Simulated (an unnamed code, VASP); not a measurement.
## TaN: VASP beside the unnamed code

One calculation is typed for both programs; each brings its own data sets. How far apart do they land? The cell is taken from a series of runs on this material, whose earlier steps may have relaxed, scaled, displaced or heated it; both programs get it as it stands.

Calculated with the unnamed code; plane waves, with VASP 6.6.1 beside it; r2SCAN.

**1. Starting point**

The structure is hexagonal, space group P-6m2 (No. 187). The conventional cell has a = 2.905 Å, b = 2.905 Å, c = 2.859 Å, α = 90.00°, β = 90.00°, γ = 120.00°. Nearest to Ta lie 6 N at 2.20 Å. Nearest to N lie 6 Ta at 2.20 Å. Farther neighbours and most contacts between anions are not listed.

**2. VASP: zone-centre phonons, r2SCAN**

Second derivatives magnify differences that forces hide, and they need a tight electronic threshold.

Lines of VASP's logs that name or quote its potential files are left out.

File INCAR:

```
SYSTEM = TaN
PREC = Accurate
ENCUT = 660
EDIFF = 1E-08
NELM = 120
ISMEAR = 1
SIGMA = 0.15
LREAL = .FALSE.
ALGO = Normal
METAGGA = R2SCAN
LASPH = .TRUE.
NBANDS = 14
LORBIT = 11
LWAVE = .FALSE.
LCHARG = .FALSE.
ISIF = 2
IBRION = 6
NFREE = 2
POTIM = 0.015
NSW = 1
GGA_COMPAT = .FALSE.
LMIXTAU = .TRUE.
KPAR = 2
```

File POSCAR:

```
TaN
1.0
    2.9046473742      0.0000000000      0.0000000000
   -1.4523236871      2.5154984151      0.0000000000
    0.0000000000      0.0000000000      2.8589374236
Ta N
1 1
Direct
    0.3333333333      0.6666666667      0.5000000000
    1.0000000000      0.0000000000      0.0000000000
```

File KPOINTS:

```
Automatic mesh
0
Gamma
16 16 16
0 0 0
```

Potentials, in the order of the species: Ta_pv and N (PBE family, release 64).

Run with:

```
> mpirun -np 2 vasp_std
```

Numbers of over 12 decimals in the logs are rounded to 6 here.

Log:

```text
[banner, memory and clock lines left out]
running    2 mpi-ranks, on    1 nodes
 distrk:  each k-point on    1 cores,    2 groups
 distr:  one band on    1 cores,    1 groups

 POSCAR found type information on POSCAR TaN
 POSCAR found :  2 types and       2 ions
|                                                                             |
|               ----> ADVICE to this user running VASP <----                  |
|                                                                             |
|     You enforced a specific xc type in the INCAR file but a different       |
|     [... a line on the potential file left out ...]
|     I HOPE YOU KNOW WHAT YOU ARE DOING!                                     |
|                                                                             |

 LDA part: xc-table for (None), standard interpolation
 POSCAR, INCAR and KPOINTS ok, starting setup
 FFT: planning ... GRIDC
 FFT: planning ... GRID_SOFT
 FFT: planning ... GRID
 WAVECAR not read
 entering main loop
       N       E                     dE             d eps       ncg     rms          rms(c)
DAV:   1     0.667110758940E+02    0.66711E+02   -0.10661E+04  7560   0.150E+03
DAV:   2    -0.634089180281E+02   -0.13012E+03   -0.12248E+03  8976   0.380E+02
DAV:   3    -0.672206933668E+02   -0.38118E+01   -0.37746E+01  8886   0.624E+01
DAV:   4    -0.672465761175E+02   -0.25883E-01   -0.25870E-01  9086   0.523E+00
DAV:   5    -0.672468412908E+02   -0.26517E-03   -0.26512E-03  9316   0.485E-01    0.258E+01
DAV:   6    -0.599291410456E+02    0.73177E+01   -0.43811E+00  9200   0.282E+01    0.101E+01
DAV:   7    -0.604897267693E+02   -0.56059E+00   -0.60672E-01  8568   0.734E+00    0.626E+00
DAV:   8    -0.596828465707E+02    0.80688E+00   -0.31255E-01  8340   0.744E+00    0.115E+00
DAV:   9    -0.603774639265E+02   -0.69462E+00   -0.22857E-01  8388   0.603E+00    0.104E+00
DAV:  10    -0.603673658057E+02    0.10098E-01   -0.13221E-02  9294   0.121E+00    0.489E-01
DAV:  11    -0.603618925851E+02    0.54732E-02   -0.48165E-03  7704   0.763E-01    0.357E-01
DAV:  12    -0.603658565772E+02   -0.39640E-02   -0.91192E-03  9042   0.964E-01    0.582E-02
DAV:  13    -0.603656677572E+02    0.18882E-03   -0.76938E-04  8196   0.343E-01    0.416E-02
DAV:  14    -0.603656905609E+02   -0.22804E-04   -0.37128E-05  8268   0.787E-02    0.314E-02
DAV:  15    -0.603656826187E+02    0.79422E-05   -0.13407E-05  9038   0.428E-02    0.765E-03
DAV:  16    -0.603656872077E+02   -0.45890E-05   -0.39898E-06  7656   0.236E-02    0.301E-03
DAV:  17    -0.603656839093E+02    0.32985E-05   -0.85163E-07  7644   0.122E-02    0.484E-04
DAV:  18    -0.603656853261E+02   -0.14168E-05   -0.58463E-08  9078   0.277E-03    0.358E-04
DAV:  19    -0.603656848572E+02    0.46890E-06   -0.43612E-09  4002   0.815E-04    0.130E-04
DAV:  20    -0.603656852121E+02   -0.35488E-06   -0.29700E-09  3822   0.522E-04    0.721E-05
DAV:  21    -0.603656850183E+02    0.19372E-06   -0.39826E-10  3786   0.284E-04    0.330E-05
DAV:  22    -0.603656850309E+02   -0.12561E-07   -0.26864E-11  3798   0.660E-05    0.192E-05
DAV:  23    -0.603656850240E+02    0.68496E-08   -0.87139E-12  3786   0.310E-05
   1 F= -.60365685E+02 E0= -.60365691E+02  d E =0.164612E-04
[... from here on, the cycles between the ionic steps are left out ...]
   2 F= -.60364012E+02 E0= -.60364018E+02  d E =0.160227E-04
   3 F= -.60364012E+02 E0= -.60364018E+02  d E =0.160202E-04
   4 F= -.60363859E+02 E0= -.60363866E+02  d E =0.206316E-04
   5 F= -.60363859E+02 E0= -.60363866E+02  d E =0.206315E-04
   6 F= -.60364010E+02 E0= -.60364016E+02  d E =0.160227E-04
   7 F= -.60364010E+02 E0= -.60364016E+02  d E =0.160215E-04
   8 F= -.60363855E+02 E0= -.60363862E+02  d E =0.206313E-04
 Finite differences progress:
  Degree of freedom:   4/  4
  Displacement:        1/  2
  Total:               7/  8
 bond charge predicted
       N       E                     dE             d eps       ncg     rms          rms(c)
DAV:   1    -0.603655826696E+02   -0.17278E-02   -0.22965E+00 11946   0.843E+00    0.244E-01
DAV:   2    -0.603645719460E+02    0.10107E-02   -0.18114E-02 13200   0.109E+00    0.139E-01
DAV:   3    -0.603641322972E+02    0.43965E-03   -0.29094E-03 12864   0.599E-01    0.526E-02
DAV:   4    -0.603637161319E+02    0.41617E-03   -0.86026E-04 12180   0.354E-01    0.333E-02
DAV:   5    -0.603636814563E+02    0.34676E-04   -0.40472E-04 12150   0.253E-01    0.205E-02
DAV:   6    -0.603638572712E+02   -0.17581E-03   -0.16553E-04 11982   0.157E-01    0.720E-03
DAV:   7    -0.603638480453E+02    0.92259E-05   -0.14746E-05 12852   0.406E-02    0.222E-03
DAV:   8    -0.603638549910E+02   -0.69457E-05   -0.60787E-06 12264   0.271E-02    0.186E-03
DAV:   9    -0.603638548015E+02    0.18955E-06   -0.61468E-07 12600   0.863E-03    0.677E-04
DAV:  10    -0.603638548671E+02   -0.65571E-07   -0.10114E-07 13584   0.330E-03    0.387E-04
DAV:  11    -0.603638548610E+02    0.60577E-08   -0.24575E-08 12870   0.185E-03
   9 F= -.60363855E+02 E0= -.60363862E+02  d E =0.206314E-04
 Finite differences progress:
  Degree of freedom:   4/  4
  Displacement:        2/  2
  Total:               8/  8
```

OUTCAR, selected parts (step 2):

```text
ion  position               nearest neighbor table
   1  0.333  0.667  0.500-   2 2.20   2 2.20   2 2.20   2 2.20   2 2.20   2 2.20
   2  0.000  0.000  0.000-   1 2.20   1 2.20   1 2.20   1 2.20   1 2.20   1 2.20

  LATTYP: Found a hexagonal cell.
 ALAT       =     2.9046473742
 C/A-ratio  =     0.9842631670

 Subroutine GETGRP returns: Found 12 space group operations
 (whereof 12 operations were pure point group operations)

The static configuration has the point symmetry D_3h.

 Found    270 irreducible k-points:

   k-points           NKPTS =    270   k-points in BZ     NKDIM =    270   number of bands    NBANDS=     14

   dimension x,y,z NGX =    24 NGY =   24 NGZ =   24
   dimension x,y,z NGXF=    48 NGYF=   48 NGZF=   48

   ENCUT  =  660.0 eV  48.51 Ry    6.96 a.u.   6.08  6.08  5.99*2*pi/ulx,y,z

   NELECT =      16.0000    total number of electrons

 k-points in reciprocal lattice and weights: Automatic mesh
   0.00000000  0.00000000  0.00000000       0.000
   0.06250000 -0.00000000  0.00000000       0.001
   0.12500000 -0.00000000  0.00000000       0.001
   0.18750000 -0.00000000  0.00000000       0.001
   0.25000000 -0.00000000  0.00000000       0.001
   0.31250000 -0.00000000  0.00000000       0.001
   0.37500000 -0.00000000  0.00000000       0.001
   0.43750000 -0.00000000  0.00000000       0.001
   0.50000000 -0.00000000  0.00000000       0.001
[...]
0.37500000  0.25000000  0.50000000       0.001
   0.31250000  0.31250000  0.50000000       0.001

 average (electrostatic) potential at core
       1 -40.3087       2 -64.2072

 E-fermi :   8.5418

 k-point     1 :       0.0000    0.0000    0.0000
  band No.  band energies     occupation
    ...
      4     -10.5015      2.00000
      5       3.5968      2.00000
      6       3.5968      2.00000
      7       3.9850      2.00000
      8       5.3558      2.00000
      9      11.3082     -0.00000
     10      12.4313      0.00000
     11      12.4313      0.00000
     12      12.9620      0.00000
     13      12.9620      0.00000
    ...

 k-point     2 :       0.0625   -0.0000    0.0000
  band No.  band energies     occupation
    ...
      4     -10.4142      2.00000
      5       3.3373      2.00000
      6       3.6638      2.00000
      7       4.1083      2.00000
      8       5.2306      2.00000
      9      11.6320      0.00000
     10      12.2465      0.00000
     11      12.4425      0.00000
     12      12.9171      0.00000
     13      13.0801      0.00000
    ...

 k-point     3 :       0.1250   -0.0000    0.0000
  band No.  band energies     occupation
    ...
      4     -10.1650      2.00000
      5       2.7251      2.00000
      6       3.8517      2.00000
      7       4.4037      2.00000
      8       4.9041      2.00000
      9      11.7517      0.00000
     10      12.4888      0.00000
     11      12.4895      0.00000
     12      12.7941      0.00000
     13      13.3807      0.00000
    ...

  Total        1.7634004      1.7634004      1.7954608      0.0000000      0.0000000      0.0000000
  in kB      135.2506606    135.2506606    137.7096594      0.0000000      0.0000000      0.0000000
  external PRESSURE =     136.0703269 kB  Pullay stress =       0.0000000 kB

  energy-cutoff  :      660.00
  volume of cell :       20.89
      direct lattice vectors                 reciprocal lattice vectors
     2.904647374  0.000000000  0.000000000     0.344275869  0.198767766  0.000000000
    -1.452323687  2.515498415  0.000000000     0.000000000  0.397535532  0.000000000
     0.000000000  0.000000000  2.858937424     0.000000000  0.000000000  0.349780304

 POSITION                                       TOTAL-FORCE (eV/Angst)
 -----------------------------------------------------------------------------------
     -0.00000      1.67700      1.42947        -0.000000     -0.000000     -0.246090
      0.00000      0.00000     -0.01500         0.000000      0.000000      0.246090
 -----------------------------------------------------------------------------------
    total drift:                                0.000000     -0.000000     -0.000704

  FREE ENERGIE OF THE ION-ELECTRON SYSTEM (eV)
  ---------------------------------------------------
  free  energy   TOTEN  =       -60.3638548610 eV

  energy  without entropy=      -60.3638754924  energy(sigma->0) =      -60.36386174

 Eigenvectors and eigenvalues of the dynamical matrix
 ----------------------------------------------------

   1 f  =   17.564799 THz   110.362886 2PiTHz  585.898622 cm-1    72.642138 meV
             X         Y         Z           dx          dy          dz
     -0.000000  1.676999  1.429469     0.000000    0.000000   -0.267857
      0.000000  0.000000  0.000000     0.000000    0.000000    0.963459

   2 f  =   16.799353 THz   105.553447 2PiTHz  560.366095 cm-1    69.476510 meV
             X         Y         Z           dx          dy          dz
     -0.000000  1.676999  1.429469    -0.000000    0.267895    0.000000
      0.000000  0.000000  0.000000    -0.000000   -0.963448    0.000000

   3 f  =   16.799353 THz   105.553447 2PiTHz  560.366095 cm-1    69.476510 meV
             X         Y         Z           dx          dy          dz
     -0.000000  1.676999  1.429469    -0.267895    0.000000    0.000000
      0.000000  0.000000  0.000000     0.963448    0.000000    0.000000

   4 f/i=    0.001661 THz     0.010438 2PiTHz    0.055414 cm-1     0.006870 meV
             X         Y         Z           dx          dy          dz
     -0.000000  1.676999  1.429469    -0.816341   -0.511683    0.000000
      0.000000  0.000000  0.000000    -0.226991   -0.142278    0.000000

   5 f/i=    0.001661 THz     0.010438 2PiTHz    0.055414 cm-1     0.006870 meV
             X         Y         Z           dx          dy          dz
     -0.000000  1.676999  1.429469    -0.511683    0.816341    0.000000
      0.000000  0.000000  0.000000    -0.142278    0.226991    0.000000

   6 f/i=    0.002432 THz     0.015282 2PiTHz    0.081131 cm-1     0.010059 meV
             X         Y         Z           dx          dy          dz
     -0.000000  1.676999  1.429469     0.000000    0.000000    0.963459
      0.000000  0.000000  0.000000     0.000000    0.000000    0.267857

 ELASTIC MODULI CONTR FROM IONIC RELAXATION (kBar)
 Direction    XX          YY          ZZ          XY          YZ          ZX
 --------------------------------------------------------------------------------
 XX         -32.4643     32.4643      0.0000      0.0000      0.0000      0.0000
 YY          32.4643    -32.4643      0.0000     -0.0000      0.0000      0.0000
 ZZ           0.0000      0.0000      0.0000      0.0000      0.0000      0.0000
 XY           0.0000     -0.0000      0.0000    -32.4643      0.0000      0.0000
 YZ           0.0000      0.0000      0.0000      0.0000      0.0000      0.0000
 ZX           0.0000      0.0000      0.0000      0.0000      0.0000      0.0000
 --------------------------------------------------------------------------------

 total charge
# of ion       s       p       d       tot
------------------------------------------
    1        0.320   6.286   2.473   9.079
    2        1.240   2.550   0.000   3.790
--------------------------------------------------
tot          1.560   8.837   2.473  12.870

[... 3 further parts left out ...]
```

Levels, forces or a CONTCAR printed for this step are those of its last displaced cell, not of the structure at rest.

(Part 1 of 2 ends here.)

[Lines on the potential files, build, host, timing and source positions are cut from VASP's logs without a mark.]

[Logs are printed without paths, hosts, clocks, repeated set-up lines and the standing remarks that a program may print on its own settings, such as how far it seeks lower states.]

[Hosts, paths, dates, database ids (printed as entryN), source tags and the programs' standing remarks are cut or masked in the printed files.]

[VASP runs that did not converge can be left out without a line of their own.]
